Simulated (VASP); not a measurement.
# YIr2 (Fd-3m) in VASP: further runs

Runs on YIr2. Level: r2SCAN. Tasks: single point.

Everything below comes from runs of VASP 6.6.1. Logs are shortened: lines on timing, memory, paths and dates and some standing lists are left out, and cuts for length are marked.

**1. The cell of the first run**

It takes space group Fd-3m (No. 227, cubic). The conventional cell has a = 7.541 Å, b = 7.541 Å, c = 7.541 Å, α = 90.00°, β = 90.00°, γ = 90.00°. Within 4.1 Å of Y (site symmetry -43m) lie 12 Ir at 3.13 Å and 4 Y at 3.27 Å. Within 3.5 Å of Ir (site symmetry -3m) lie 6 Ir at 2.67 Å and 6 Y at 3.13 Å.

**2. Single point, r2SCAN**

POSCAR

```
YIr2
1.0
    0.0000000000      3.7704443719      3.7704443719
    3.7704443719      0.0000000000      3.7704443719
    3.7704443719      3.7704443719      0.0000000000
Y Ir
2 4
Direct
    0.0000000000      0.0000000000      0.0000000000
    0.2500000000      0.2500000000      0.2500000000
    0.6250000000      0.6250000000      0.6250000000
    0.1250000000      0.6250000000      0.6250000000
    0.6250000000      0.6250000000      0.1250000000
    0.6250000000      0.1250000000      0.6250000000
```

INCAR.step1

```
PREC = Accurate ; ENCUT = 520
ISMEAR = -1 ; SIGMA = 0.1
LREAL = F ; LASPH = T
NELM = 100 ; NBANDS = 38
GGA = PE ; ALGO = Normal
EDIFF = 1E-4 ; LWAVE = T
LCHARG = F
```

INCAR.step2

```
PREC = Accurate ; ENCUT = 520
EDIFF = 1E-6 ; ISMEAR = -1
SIGMA = 0.1 ; LREAL = F
LASPH = T ; NELM = 100
ALGO = Normal ; ISIF = 2
LWAVE = F ; LCHARG = F
METAGGA = R2SCAN ; LMIXTAU = T
NBANDS = 38 ; ISTART = 1
```

KPOINTS

```
regular mesh
0
Gamma
  7 7 7
```

Potentials or basis: VASP PAW PBE potentials, release 64 (Y_sv, Ir).

The run is started by

```sh
> cat potpaw_PBE.64/Y_sv/POTCAR potpaw_PBE.64/Ir/POTCAR > POTCAR
> cp INCAR.step1 INCAR
> mpirun -np 1 vasp_std > vasp.out
> cp INCAR.step2 INCAR
> mpirun -np 1 vasp_std > vasp.out
```

OUTCAR:

```text
PREC = Accurate
   ENCUT = 520
   EDIFF = 1E-6
   ISMEAR = -1
   LREAL = F
   LASPH = T
   NELM = 100
   ISIF = 2
   METAGGA = R2SCAN
   ISTART = 1

 ion  position               nearest neighbor table
   1  0.000  0.000  0.000-   5 3.13   6 3.13   4 3.13   5 3.13   3 3.13   4 3.13   6 3.13   3 3.13
                             3 3.13   4 3.13   5 3.13   6 3.13   2 3.27   2 3.27   2 3.27   2 3.27
   2  0.250  0.250  0.250-   3 3.13   4 3.13   6 3.13   4 3.13   5 3.13   5 3.13   6 3.13   4 3.13
                             5 3.13   3 3.13   6 3.13   3 3.13   1 3.27   1 3.27   1 3.27   1 3.27
   3  0.625  0.625  0.625-   4 2.67   5 2.67   6 2.67   5 2.67   6 2.67   4 2.67   1 3.13   2 3.13
                             1 3.13   2 3.13   1 3.13   2 3.13
   4  0.125  0.625  0.625-   3 2.67   5 2.67   6 2.67   3 2.67   5 2.67   6 2.67   2 3.13   1 3.13
                             2 3.13   1 3.13   1 3.13   2 3.13
   5  0.625  0.625  0.125-   3 2.67   3 2.67   4 2.67   6 2.67   6 2.67   4 2.67   1 3.13   2 3.13
                             1 3.13   2 3.13   1 3.13   2 3.13
   6  0.625  0.125  0.625-   3 2.67   5 2.67   3 2.67   4 2.67   5 2.67   4 2.67   1 3.13   2 3.13
                             1 3.13   2 3.13   1 3.13   2 3.13

  LATTYP: Found a face centered cubic cell.
 ALAT       =     7.5408887438

  Lattice vectors:

 A1 = (   0.0000000000,   3.7704443719,   3.7704443719)
 A2 = (   3.7704443719,   0.0000000000,   3.7704443719)
 A3 = (   3.7704443719,   3.7704443719,   0.0000000000)

Analysis of symmetry for initial positions (statically):
=====================================================================
 Subroutine PRICEL returns:
 Original cell was already a primitive cell.

 Routine SETGRP: Setting up the symmetry group for a
 face centered cubic supercell.

 Subroutine GETGRP returns: Found 48 space group operations
 (whereof 24 operations were pure point group operations)
 out of a pool of 48 trial point group operations.

The static configuration has the point symmetry T_d .
 The point group associated with its full space group is O_h .

Analysis of symmetry for dynamics (positions and initial velocities):
=====================================================================
 Subroutine PRICEL returns:
 Original cell was already a primitive cell.

 Routine SETGRP: Setting up the symmetry group for a
 face centered cubic supercell.

 Subroutine GETGRP returns: Found 48 space group operations
 (whereof 24 operations were pure point group operations)
 out of a pool of 48 trial point group operations.

The dynamic configuration has the point symmetry T_d .
 The point group associated with its full space group is O_h .

 Subroutine INISYM returns: Found 48 space group operations
[... 105 lines left out ...]
   NFREE  =      0    steps in history (QN), initial steepest desc. (CG)
   ISIF   =      2    stress and relaxation
   ISYM   =      2    0-nonsym 1-usesym 2-fastsym
   POTIM  = 0.5000    time-step for ionic-motion
   TEBEG  =    0.0;   TEEND  =   0.0 temperature during run
   PSTRESS=    0.0 pullay stress
   NELECT =      58.0000    total number of electrons
   NUPDOWN=      -1.0000    fix difference up-down
   EMIN   =  10.00;   EMAX   =-10.00  energy-range for DOS
   EFERMI =   0.00;   METHOD = LEGACY
   ISMEAR =    -1;   SIGMA  =   0.10  broadening in eV -4-tet -1-fermi 0-gaus
   EFERMI_NEDOS =   21; number of points for ismear=-14 and -15
   IALGO  =     38    algorithm
   IMIX   =      4    mixing-type and parameters
     AMIX     =   0.40;   BMIX     =  1.00
     AMIX_MAG =   1.60;   BMIX_MAG =  1.00
  volume/ion in A,a.u.               =      17.87       120.57
  Fermi-wavevector in a.u.,A,eV,Ry     =   1.333977  2.520851 24.211489  1.779494
  Thomas-Fermi vector in A             =   2.462794
   LORBIT       =      0    0 simple, 1 ext, 2 COOP (PROOUT), +10 PAW based schemes
   METAGGA = R2SCAN    functional components
   LHFCALC =     F    Hartree Fock is set to
   AEXX    =    0.0000 exact exchange contribution
   IVDW    =     0    specifies the selected vdW correction
   LEPSILON=     F    determine dielectric tensor
   LRPA    =     F    only Hartree local field effects (RPA)
 non-spin polarized calculation
  energy-cutoff  :      520.00
  volume of cell :      107.20
 maximum number of plane-waves:      2904
   NGX = 19   NGY = 19   NGZ = 19

 number of electron      58.0000003 magnetization

 Free energy of the ion-electron system (eV)
  ---------------------------------------------------
  ext. energy  EPLUGINS =         0.00000000
  ---------------------------------------------------
  free energy    TOTEN  =      -255.49371410 eV

  energy without entropy =     -255.36984926  energy(sigma->0) =     -255.43178168

 E-fermi :   7.1468     XC(G=0): -13.3632

 val. band max:        7.1313152058   @ k =   0.2857   0.1429   0.0000
 cond. band min:       7.1481196221   @ k =  -0.1429   0.1429   0.0000
 fundamental gap:      0.0168044163
 Fermi energy:         7.1468166517

 k-point     1 :       0.0000    0.0000    0.0000
  band No.  band energies     occupation
      1     -36.7740      2.00000
      2     -36.6356      2.00000
      3     -16.3086      2.00000
      4     -16.3086      2.00000
      5     -16.3086      2.00000
      6     -15.9403      2.00000
[... 809 lines left out ...]
     37      10.9925      0.00000
     38      11.4387      0.00000

------------------------ aborting loop because EDIFF is reached ----------------------------------------

  FORCE on cell =-STRESS in cart. coord.  units (eV):
  Direction    XX          YY          ZZ          XY          YZ          ZX
  --------------------------------------------------------------------------------------
  -------------------------------------------------------------------------------------
  Total        0.4831939      0.4831939      0.4831939     -0.0000000     -0.0000000      0.0000000
  in kB        7.2214502      7.2214502      7.2214502     -0.0000000     -0.0000000      0.0000000
  external PRESSURE =       7.2214502 kB  Pullay stress =       0.0000000 kB

 VOLUME and BASIS-vectors are now :
 -----------------------------------------------------------------------------
  energy-cutoff  :      520.00
  volume of cell :      107.20
      direct lattice vectors                 reciprocal lattice vectors
     0.000000000  3.770444372  3.770444372    -0.132610364  0.132610364  0.132610364
     3.770444372  0.000000000  3.770444372     0.132610364 -0.132610364  0.132610364
     3.770444372  3.770444372  0.000000000     0.132610364  0.132610364 -0.132610364

 POSITION                                       TOTAL-FORCE (eV/Angst)
 -----------------------------------------------------------------------------------
      0.00000      0.00000      0.00000         0.000000      0.000000      0.000000
      1.88522      1.88522      1.88522        -0.000000     -0.000000     -0.000000
      4.71306      4.71306      4.71306         0.000000     -0.000000      0.000000
      4.71306      2.82783      2.82783         0.000000     -0.000000      0.000000
      2.82783      2.82783      4.71306         0.000000     -0.000000      0.000000
      2.82783      4.71306      2.82783         0.000000     -0.000000      0.000000
 -----------------------------------------------------------------------------------
    total drift:                                0.000000      0.000000      0.000000

  FREE ENERGIE OF THE ION-ELECTRON SYSTEM (eV)
  ---------------------------------------------------
  free  energy   TOTEN  =      -255.4937141037 eV

  energy  without entropy=     -255.3698492577  energy(sigma->0) =     -255.43178168
```

OUTCAR.step1:

```text
PREC = Accurate
   ENCUT = 520
   ISMEAR = -1
   LREAL = F
   LASPH = T
[... 1055 lines left out ...]
      4.71306      4.71306      4.71306         0.000000     -0.000000     -0.000000
      4.71306      2.82783      2.82783         0.000000     -0.000000     -0.000000
      2.82783      2.82783      4.71306         0.000000     -0.000000     -0.000000
      2.82783      4.71306      2.82783         0.000000     -0.000000     -0.000000
 -----------------------------------------------------------------------------------
    total drift:                                0.000000      0.000000      0.000000

  FREE ENERGIE OF THE ION-ELECTRON SYSTEM (eV)
  ---------------------------------------------------
  free  energy   TOTEN  =       -53.2008939359 eV

  energy  without entropy=      -53.0678292100  energy(sigma->0) =      -53.13436157
```

It took 4.8 min on 1 thread of AMD EPYC 9R45 (Zen 5), shared host; peak memory 0.27 GiB.

What came out:

```
Free energy            : -255.4937 eV
Pressure               : 0.7 GPa
Band gap on the k mesh : zero (bands 29 and 30 overlap by 0.37 eV)
```

Caveat: the PAW data sets were made with another functional, which shifts forces and pressure a little; spin-orbit coupling is left out, which moves the levels of the heavy elements.

[end of part 1 of 2]

The gap in the log of VASP goes by the Fermi energy; the results here count the filled bands.